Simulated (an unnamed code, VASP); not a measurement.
# Cross-check of ZnSe (Stilleite) between VASP and the unnamed code

Aim: how closely do two programs agree when they are given the same cell, functional and k mesh? The cell is taken from a series of runs on this material, whose earlier steps may have relaxed, scaled, displaced or heated it; both programs get it as it stands.

Calculated with the unnamed code; plane waves, with VASP 6.6.1 beside it; PBE.

## Step 1: The starting structure

It takes space group I-4m2 (No. 119, tetragonal). The conventional cell has a = 4.115 Å, b = 4.115 Å, c = 5.503 Å, α = 90.00°, β = 90.00°, γ = 90.00°. Zn has 4 Se at 2.48 Å nearest. Nearest to Se lie 4 Zn at 2.48 Å. Farther neighbours and most contacts between anions are not listed.

Coordinates:

```cif
data_structure
_symmetry_space_group_name_H-M 'P 1'
_symmetry_Int_Tables_number 1
_cell_length_a 4.0047
_cell_length_b 4.0047
_cell_length_c 4.1149
_cell_angle_alpha 59.086
_cell_angle_beta 59.086
_cell_angle_gamma 61.828
_cell_volume 46.59
loop_
_atom_site_label
_atom_site_type_symbol
_atom_site_fract_x
_atom_site_fract_y
_atom_site_fract_z
_atom_site_occupancy
Zn1 Zn 0.00000 0.00000 0.00000 1
Se2 Se 0.75000 0.75000 0.75000 1
```

## Step 2: VASP: zone-centre phonons, PBE

Second derivatives magnify differences that forces hide, and they need a tight electronic threshold.

Lines of VASP's logs that name or quote its potential files are left out.

The input, INCAR:

```
SYSTEM = ZnSe
PREC = Accurate
ENCUT = 500
EDIFF = 1E-08
NELM = 120
ISMEAR = 0
SIGMA = 0.01
LREAL = .FALSE.
ALGO = Normal
GGA = PE
NBANDS = 15
LORBIT = 11
LWAVE = .FALSE.
LCHARG = .FALSE.
ISIF = 2
IBRION = 8
LEPSILON = .TRUE.
LASPH = .TRUE.
GGA_COMPAT = .FALSE.
EFERMI = MIDGAP
KPAR = 2
```

The input, POSCAR:

```
ZnSe
1.0
    0.0000000000      2.9096518587      2.7516619140
    2.9096518587      0.0000000000      2.7516619140
    2.9096518587      2.9096518587      0.0000000000
Zn Se
1 1
Direct
    0.0000000000      0.0000000000      0.0000000000
    0.7500000000      0.7500000000      0.7500000000
```

The input, KPOINTS:

```
Automatic mesh
0
Gamma
12 12 12
0 0 0
```

The projector-augmented-wave data sets are Zn and Se (PBE family, release 64).

Command:

```
$ mpirun -np 2 vasp_std
```

Numbers of over 12 decimals in the logs are rounded to 6 here.

The log of the run:

```text
[banner, memory and clock lines left out]
running    2 mpi-ranks, on    1 nodes
 distrk:  each k-point on    1 cores,    2 groups
 distr:  one band on    1 cores,    1 groups

 POSCAR found type information on POSCAR ZnSe
 POSCAR found :  2 types and       2 ions
 LDA part: xc-table for (Slater+PW92), standard interpolation
 POSCAR, INCAR and KPOINTS ok, starting setup
 FFT: planning ... GRIDC
 FFT: planning ... GRID_SOFT
 FFT: planning ... GRID
 WAVECAR not read
 entering main loop
       N       E                     dE             d eps       ncg     rms          rms(c)
DAV:   1     0.856515992792E+02    0.85652E+02   -0.86718E+03  4890   0.132E+03
DAV:   2    -0.897023673894E+00   -0.86549E+02   -0.81655E+02  5443   0.253E+02
DAV:   3    -0.626756576908E+01   -0.53705E+01   -0.53498E+01  5996   0.626E+01
DAV:   4    -0.631225704307E+01   -0.44691E-01   -0.44686E-01  5758   0.620E+00
DAV:   5    -0.631247750708E+01   -0.22046E-03   -0.22046E-03  6262   0.396E-01    0.454E+00
DAV:   6    -0.603981921095E+01    0.27266E+00   -0.57216E-01  7211   0.250E+01    0.349E+00
DAV:   7    -0.602157970715E+01    0.18240E-01   -0.16022E-01  5611   0.370E+00    0.148E+00
DAV:   8    -0.602144536553E+01    0.13434E-03   -0.44411E-03  5976   0.647E-01    0.444E-01
DAV:   9    -0.602170269639E+01   -0.25733E-03   -0.10972E-03  5793   0.260E-01    0.686E-02
DAV:  10    -0.602180022102E+01   -0.97525E-04   -0.15445E-04  6053   0.100E-01    0.186E-02
DAV:  11    -0.602180415275E+01   -0.39317E-05   -0.29324E-05  5660   0.399E-02    0.522E-03
DAV:  12    -0.602180525689E+01   -0.11041E-05   -0.29633E-06  6080   0.102E-02    0.317E-03
DAV:  13    -0.602180533456E+01   -0.77673E-07   -0.58130E-07  5653   0.626E-03    0.706E-04
DAV:  14    -0.602180537348E+01   -0.38924E-07   -0.49596E-08  6143   0.202E-03    0.483E-04
DAV:  15    -0.602180537500E+01   -0.15173E-08   -0.36058E-09  4272   0.799E-04
   1 F= -.60218054E+01 E0= -.60218054E+01  d E =0.000000E+00
 Linear response reoptimize wavefunctions to high precision
DAV:   1    -0.602180538727E+01   -0.12265E-07   -0.80783E-10  4580   0.463E-04
DAV:   2    -0.602180538727E+01    0.00000E+00   -0.19081E-10  2865   0.109E-04
 Linear response G [H, r] |phi>, progress :
  Direction:   1
       N       E                     dE             d eps       ncg     rms
RMM:   1    -0.500513010034E+02   -0.50051E+02    0.18636E+02  8101   0.680E+01
RMM:   2    -0.530322876775E+02   -0.29810E+01   -0.91829E+00  8334   0.220E+01
RMM:   3    -0.531641697368E+02   -0.13188E+00   -0.32170E-01  8738   0.436E+00
RMM:   4    -0.531724275856E+02   -0.82578E-02   -0.19679E-02  9218   0.839E-01
RMM:   5    -0.531725646872E+02   -0.13710E-03   -0.13917E-03  9303   0.209E-01
RMM:   6    -0.531726038429E+02   -0.39156E-04   -0.80110E-05  9463   0.552E-02
RMM:   7    -0.531726104674E+02   -0.66245E-05   -0.50748E-07  9434   0.168E-02
RMM:   8    -0.531726120202E+02   -0.15528E-05    0.53330E-06  8061   0.550E-03
RMM:   9    -0.531726124144E+02   -0.39419E-06    0.36960E-05  7226   0.199E-03
RMM:  10    -0.531726127390E+02   -0.32456E-06    0.15764E-05  6586   0.865E-04
RMM:  11    -0.531726127286E+02    0.10385E-07    0.30127E-05  5842   0.483E-04
RMM:  12    -0.531726128024E+02   -0.73788E-07    0.24956E-07  5229   0.359E-04
RMM:  13    -0.531726127585E+02    0.43831E-07    0.26772E-05  4694   0.313E-04
RMM:  14    -0.531726128127E+02   -0.54163E-07   -0.56170E-06  4171   0.302E-04
RMM:  15    -0.531726127129E+02    0.99820E-07    0.11212E-05  3755   0.297E-04
RMM:  16    -0.531726127455E+02   -0.32582E-07   -0.32932E-05  3514   0.295E-04
 Linear response G [H, r] |phi>, progress :
  Direction:   2
       N       E                     dE             d eps       ncg     rms
RMM:   1    -0.473134812149E+02   -0.47313E+02    0.20108E+02  8058   0.684E+01
RMM:   2    -0.506931522935E+02   -0.33797E+01   -0.79827E+00  8297   0.209E+01
RMM:   3    -0.508229779325E+02   -0.12983E+00   -0.23670E-01  8695   0.392E+00
RMM:   4    -0.508308504078E+02   -0.78725E-02   -0.16254E-02  9311   0.762E-01
RMM:   5    -0.508310381433E+02   -0.18774E-03   -0.83602E-04  9295   0.185E-01
RMM:   6    -0.508310843553E+02   -0.46212E-04   -0.54594E-05  9510   0.484E-02
RMM:   7    -0.508310906555E+02   -0.63002E-05    0.75287E-06  9401   0.148E-02
RMM:   8    -0.508310923497E+02   -0.16942E-05    0.33655E-06  7982   0.481E-03
RMM:   9    -0.508310928814E+02   -0.53170E-06    0.12923E-05  7110   0.180E-03
RMM:  10    -0.508310930869E+02   -0.20552E-06    0.24521E-05  6549   0.802E-04
RMM:  11    -0.508310930727E+02    0.14192E-07    0.30109E-05  5778   0.485E-04
RMM:  12    -0.508310931055E+02   -0.32746E-07    0.10141E-05  5265   0.367E-04
RMM:  13    -0.508310931062E+02   -0.74863E-09    0.29436E-05  4711   0.336E-04
RMM:  14    -0.508310930952E+02    0.11065E-07    0.15811E-06  4293   0.324E-04
RMM:  15    -0.508310931552E+02   -0.60064E-07    0.24202E-05  3861   0.318E-04
[...]
Linear response to external field, progress :
  Direction:   1
       N       E                     dE             d eps       ncg     rms          rms(c)
RMM:   1    -0.816347426268E+00   -0.81635E+00   -0.33899E+00 20436   0.356E+00
RMM:   2    -0.887891354000E+00   -0.71544E-01   -0.14661E-02 25014   0.694E-01    0.142E+00
RMM:   3    -0.856901437500E+00    0.30990E-01   -0.26588E-02 24486   0.871E-01    0.783E-01
[...]
RMM:   5    -0.889821040924E+00   -0.17993E-01   -0.13310E-03 14258   0.225E-01    0.336E-02
RMM:   6    -0.890952103972E+00   -0.11311E-02   -0.62553E-05 14078   0.448E-02    0.190E-02
RMM:   7    -0.892088507209E+00   -0.11364E-02   -0.17643E-05 14302   0.246E-02    0.157E-03
RMM:   8    -0.892163557080E+00   -0.75050E-04   -0.11369E-06 15105   0.350E-03    0.939E-04
RMM:   9    -0.892157849462E+00    0.57076E-05   -0.36848E-07 15114   0.148E-03    0.199E-04
RMM:  10    -0.892164947482E+00   -0.70980E-05   -0.21432E-07 14253   0.374E-04    0.601E-05
RMM:  11    -0.892159999728E+00    0.49478E-05    0.52495E-08 12088   0.129E-04    0.145E-05
RMM:  12    -0.892159509043E+00    0.49068E-06    0.22579E-08  8605   0.532E-05    0.249E-06
 change of polarisation eV/A/(eV/A) component  3 :     0.546     0.052     1.638
 dielectric tensor                  component  3 :     2.119     0.201     7.361
 Linear response DOF=           4
 Linear response progress:
  Degree of freedom:   1/  4
       N       E                     dE             d eps       ncg     rms          rms(c)
RMM:   1    -0.211799767184E+00   -0.21180E+00   -0.16765E-02 20036   0.195E+00
RMM:   2    -0.210259576361E+00    0.15402E-02   -0.22720E-03 22762   0.344E-01    0.813E-02
RMM:   3    -0.209954215663E+00    0.30536E-03   -0.30393E-05 25784   0.438E-02    0.493E-02
RMM:   4    -0.209534582411E+00    0.41963E-03   -0.18674E-05 26415   0.304E-02    0.254E-03
RMM:   5    -0.209543637579E+00   -0.90552E-05   -0.44676E-07 27644   0.431E-03    0.792E-04
RMM:   6    -0.209540122061E+00    0.35155E-05   -0.73329E-08 27816   0.146E-03    0.398E-04
RMM:   7    -0.209539094011E+00    0.10281E-05   -0.14615E-08 26747   0.619E-04    0.431E-05
RMM:   8    -0.209539076455E+00    0.17556E-07   -0.57828E-10 28639   0.110E-04    0.232E-05
RMM:   9    -0.209539186903E+00   -0.11045E-06   -0.52516E-11 27408   0.603E-05    0.465E-06
RMM:  10    -0.209539184879E+00    0.20240E-08   -0.73202E-11 26677   0.127E-05    0.315E-06
 first order change of Fermi-energy  -0.12675E-04
 force on displaced ion       1 direction 1 :  -5.287   0.000  -0.000
 Born effective charge ion    1 direction 1 :   2.158   0.000   0.000
 Linear response progress:
  Degree of freedom:   2/  4
       N       E                     dE             d eps       ncg     rms          rms(c)
RMM:   1    -0.211441358051E+00   -0.21144E+00   -0.14931E-02 11801   0.196E+00
RMM:   2    -0.210032343041E+00    0.14090E-02   -0.20532E-03 13285   0.328E-01    0.781E-02
RMM:   3    -0.209718334060E+00    0.31401E-03   -0.28541E-05 15000   0.417E-02    0.476E-02
RMM:   4    -0.209286386093E+00    0.43195E-03   -0.20687E-05 15184   0.316E-02    0.269E-03
RMM:   5    -0.209294728077E+00   -0.83420E-05   -0.56369E-07 16105   0.478E-03    0.789E-04
RMM:   6    -0.209288984758E+00    0.57433E-05   -0.63465E-08 16230   0.147E-03    0.464E-04
RMM:   7    -0.209288698943E+00    0.28582E-06   -0.16702E-08 15583   0.697E-04    0.418E-05
RMM:   8    -0.209288726669E+00   -0.27726E-07   -0.39637E-10 16739   0.108E-04    0.265E-05
RMM:   9    -0.209288816581E+00   -0.89912E-07    0.32994E-10 16011   0.675E-05    0.545E-06
RMM:  10    -0.209288829611E+00   -0.13030E-07    0.11310E-10 15846   0.141E-05    0.304E-06
RMM:  11    -0.209288865930E+00   -0.36320E-07    0.13947E-10 15342   0.113E-05    0.526E-07
RMM:  12    -0.209288863142E+00    0.27887E-08    0.10714E-10 11142   0.412E-06    0.243E-07
 first order change of Fermi-energy  -0.71603E-04
 force on displaced ion       1 direction 3 :  -0.000  -0.000  -5.142
 Born effective charge ion    1 direction 3 :   0.000   0.000   1.976
 Linear response progress:
  Degree of freedom:   3/  4
       N       E                     dE             d eps       ncg     rms          rms(c)
RMM:   1    -0.825427914379E-01   -0.82543E-01    0.10804E-01 34743   0.167E+00
RMM:   2    -0.820654761197E-01    0.47732E-03   -0.29625E-03 22277   0.458E-01    0.112E-01
RMM:   3    -0.823137031999E-01   -0.24823E-03   -0.14020E-04 25127   0.925E-02    0.624E-02
RMM:   4    -0.827481625170E-01   -0.43446E-03   -0.43668E-05 25330   0.465E-02    0.781E-03
RMM:   5    -0.827672272214E-01   -0.19065E-04   -0.14628E-06 25352   0.909E-03    0.425E-03
RMM:   6    -0.827582594933E-01    0.89677E-05   -0.12574E-07 25308   0.251E-03    0.168E-03
RMM:   7    -0.827563593460E-01    0.19001E-05   -0.49562E-08 24838   0.110E-03    0.245E-04
RMM:   8    -0.827587436201E-01   -0.23843E-05   -0.21664E-09 26205   0.263E-04    0.553E-05
RMM:   9    -0.827586545606E-01    0.89059E-07    0.21139E-09 24487   0.134E-04    0.969E-06
RMM:  10    -0.827585952155E-01    0.59345E-07    0.18066E-09 26271   0.230E-05    0.655E-06
RMM:  11    -0.827586207031E-01   -0.25488E-07    0.12698E-09 24591   0.115E-05    0.230E-06
RMM:  12    -0.827586271865E-01   -0.64834E-08    0.12547E-09 18639   0.350E-06    0.241E-07
 first order change of Fermi-energy   0.12149E-03
 force on displaced ion       2 direction 1 :  -5.269   0.000   0.000
 Born effective charge ion    2 direction 1 :  -2.163   0.000   0.000
 Linear response progress:
  Degree of freedom:   4/  4
       N       E                     dE             d eps       ncg     rms          rms(c)
RMM:   1    -0.824174763656E-01   -0.82417E-01    0.10235E-01 20009   0.165E+00
RMM:   2    -0.818684687451E-01    0.54901E-03   -0.29996E-03 13281   0.451E-01    0.107E-01
RMM:   3    -0.820870078194E-01   -0.21854E-03   -0.12945E-04 14591   0.882E-02    0.600E-02
RMM:   4    -0.824928673487E-01   -0.40586E-03   -0.35300E-05 14657   0.426E-02    0.737E-03
RMM:   5    -0.825168704532E-01   -0.24003E-04   -0.10662E-06 14841   0.747E-03    0.409E-03
RMM:   6    -0.825078057547E-01    0.90647E-05   -0.12196E-07 14639   0.224E-03    0.108E-03
RMM:   7    -0.825067813541E-01    0.10244E-05   -0.29879E-08 14607   0.793E-04    0.173E-04
RMM:   8    -0.825086952974E-01   -0.19139E-05   -0.23145E-09 14837   0.200E-04    0.514E-05
RMM:   9    -0.825085588960E-01    0.13640E-06    0.17083E-09 14419   0.115E-04    0.745E-06
RMM:  10    -0.825085223770E-01    0.36519E-07    0.19944E-09 14794   0.160E-05    0.606E-06
RMM:  11    -0.825085450341E-01   -0.22657E-07    0.15422E-09 13746   0.968E-06    0.178E-06
RMM:  12    -0.825085512754E-01   -0.62413E-08    0.20726E-09 10265   0.293E-06    0.224E-07
 first order change of Fermi-energy   0.78059E-03
 force on displaced ion       2 direction 3 :   0.000   0.000  -5.116
 Born effective charge ion    2 direction 3 :   0.000   0.000  -1.982
 Born effective charges drift removed
 Linear response finished
```

OUTCAR, selected parts (step 2):

```text
ion  position               nearest neighbor table
   1  0.000  0.000  0.000-   2 2.48   2 2.48   2 2.48   2 2.48
   2  0.750  0.750  0.750-   1 2.48   1 2.48   1 2.48   1 2.48

  LATTYP: Found a body centered tetragonal cell.
 ALAT       =     4.1148691204
 C/A-ratio  =     1.3374237836

 Subroutine GETGRP returns: Found  8 space group operations
 (whereof  8 operations were pure point group operations)

The static configuration has the point symmetry D_2d.

 Found    163 irreducible k-points:

   k-points           NKPTS =    163   k-points in BZ     NKDIM =    163   number of bands    NBANDS=     15

   dimension x,y,z NGX =    30 NGY =   30 NGZ =   30
   dimension x,y,z NGXF=    60 NGYF=   60 NGZF=   60

   ENCUT  =  500.0 eV  36.75 Ry    6.06 a.u.   7.30  7.30  7.50*2*pi/ulx,y,z

   NELECT =      18.0000    total number of electrons

 k-points in reciprocal lattice and weights: Automatic mesh
   0.00000000  0.00000000  0.00000000       0.001
   0.08333333  0.00000000  0.00000000       0.005
   0.16666667  0.00000000  0.00000000       0.005
   0.25000000  0.00000000  0.00000000       0.005
   0.33333333  0.00000000  0.00000000       0.005
   0.41666667  0.00000000  0.00000000       0.005
   0.50000000  0.00000000  0.00000000       0.002
   0.08333333  0.08333333  0.00000000       0.001
   0.16666667  0.08333333  0.00000000       0.005
[...]
-0.33333333  0.16666667  0.50000000       0.002
  -0.25000000  0.25000000  0.50000000       0.001

 average (electrostatic) potential at core
       1 -37.2398       2 -56.1190

  Total        0.0638942      0.0638942      0.5608364      0.0000000      0.0000000     -0.0000000
  in kB        2.1971771      2.1971771     19.2858872      0.0000000      0.0000000     -0.0000000
  external PRESSURE =       7.8934138 kB  Pullay stress =       0.0000000 kB

  energy-cutoff  :      500.00
  volume of cell :       46.59
      direct lattice vectors                 reciprocal lattice vectors
     0.000000000  2.909651859  2.751661914    -0.171841864  0.171841864  0.181708370
     2.909651859  0.000000000  2.751661914     0.171841864 -0.171841864  0.181708370
     2.909651859  2.909651859  0.000000000     0.171841864  0.171841864 -0.181708370

 POSITION                                       TOTAL-FORCE (eV/Angst)
 -----------------------------------------------------------------------------------
      0.00000      0.00000      0.00000         0.000000      0.000000      0.000000
      4.36448      4.36448      4.12749        -0.000000     -0.000000     -0.000000
 -----------------------------------------------------------------------------------
    total drift:                                0.000000      0.000000     -0.000000

 MACROSCOPIC STATIC DIELECTRIC TENSOR (including local field effects in DFT)
 ------------------------------------------------------
           7.497521     0.000000     0.000000
           0.000000     7.497521     0.000000
           0.000000     0.000000     7.361353
 ------------------------------------------------------

 PIEZOELECTRIC TENSOR (including local field effects)  for field in x, y, z        (C/m^2)
          XX          YY          ZZ          XY          YZ          ZX
  --------------------------------------------------------------------------------
  x     0.00000     0.00000     0.00000     0.00000     0.68830     0.00000
  y     0.00000     0.00000     0.00000     0.00000     0.00000     0.68830
  z     0.00000     0.00000     0.00000     0.75757     0.00000     0.00000

 BORN EFFECTIVE CHARGES (including local field effects) (in |e|, cummulative output)
 ---------------------------------------------------------------------------------
 ion    1
    1     2.16106     0.00000     0.00000
    2     0.00000     2.16106     0.00000
    3     0.00000     0.00000     1.97907
 ion    2
    1    -2.16106     0.00000     0.00000
    2     0.00000    -2.16106     0.00000
    3     0.00000     0.00000    -1.97907

 Eigenvectors and eigenvalues of the dynamical matrix
 ----------------------------------------------------

   1 f  =    6.005749 THz    37.735232 2PiTHz  200.330213 cm-1    24.837770 meV
             X         Y         Z           dx          dy          dz
      0.000000  0.000000  0.000000     0.000000   -0.740165    0.000000
      4.364478  4.364478  4.127493    -0.000000    0.672425   -0.000000

   2 f  =    6.005749 THz    37.735232 2PiTHz  200.330213 cm-1    24.837770 meV
             X         Y         Z           dx          dy          dz
      0.000000  0.000000  0.000000     0.740165    0.000000   -0.000000
      4.364478  4.364478  4.127493    -0.672425   -0.000000    0.000000

   3 f  =    5.920819 THz    37.201603 2PiTHz  197.497264 cm-1    24.486529 meV
             X         Y         Z           dx          dy          dz
      0.000000  0.000000  0.000000     0.000000   -0.000000   -0.740444
      4.364478  4.364478  4.127493    -0.000000    0.000000    0.672118

   4 f/i=    0.005070 THz     0.031858 2PiTHz    0.169128 cm-1     0.020969 meV
             X         Y         Z           dx          dy          dz
      0.000000  0.000000  0.000000    -0.121370   -0.661381   -0.000000
      4.364478  4.364478  4.127493    -0.133597   -0.728008   -0.000000

   5 f/i=    0.005070 THz     0.031858 2PiTHz    0.169128 cm-1     0.020969 meV
             X         Y         Z           dx          dy          dz
      0.000000  0.000000  0.000000    -0.661381    0.121370    0.000000
      4.364478  4.364478  4.127493    -0.728008    0.133597    0.000000

   6 f/i=    0.007459 THz     0.046866 2PiTHz    0.248803 cm-1     0.030848 meV
             X         Y         Z           dx          dy          dz
      0.000000  0.000000  0.000000     0.000000   -0.000000    0.672118
      4.364478  4.364478  4.127493     0.000000   -0.000000    0.740444

 MACROSCOPIC STATIC DIELECTRIC TENSOR IONIC CONTRIBUTION
 ------------------------------------------------------
           3.436589     0.000000     0.000000
           0.000000     3.436589     0.000000
           0.000000     0.000000     2.965662
 ------------------------------------------------------

 ELASTIC MODULI CONTR FROM IONIC RELAXATION (kBar)
 Direction    XX          YY          ZZ          XY          YZ          ZX
 --------------------------------------------------------------------------------
 XX           0.0000      0.0000      0.0000      0.0000      0.0000      0.0000
 YY           0.0000      0.0000      0.0000      0.0000      0.0000      0.0000
 ZZ           0.0000      0.0000      0.0000      0.0000      0.0000      0.0000
 XY           0.0000      0.0000      0.0000   -147.9165      0.0000      0.0000
 YZ           0.0000      0.0000      0.0000      0.0000   -160.2812      0.0000
 ZX           0.0000      0.0000      0.0000      0.0000      0.0000   -147.0815
 --------------------------------------------------------------------------------

 PIEZOELECTRIC TENSOR IONIC CONTR  for field in x, y, z        (C/m^2)
          XX          YY          ZZ          XY          YZ          ZX
  --------------------------------------------------------------------------------
  x     0.00000     0.00000     0.00000     0.00000    -0.69836     0.00000
  y     0.00000     0.00000     0.00000     0.00000     0.00000    -0.66898
  z     0.00000     0.00000     0.00000    -0.62322     0.00000     0.00000
```

The dielectric response converges more slowly with the mesh than energies do, so tensor and charges may still move on a finer one.

(Continued in part 2 of 2.)

[Lines on the potential files, build, host, timing and source positions are cut from VASP's logs without a mark.]

[Logs are printed without paths, hosts, clocks, repeated set-up lines and the standing remarks that a program may print on its own settings, such as how far it seeks lower states.]

[Hosts, paths, dates, database ids (printed as entryN), source tags and the programs' standing remarks are cut or masked in the printed files.]

[VASP runs that did not converge can be left out without a line of their own.]
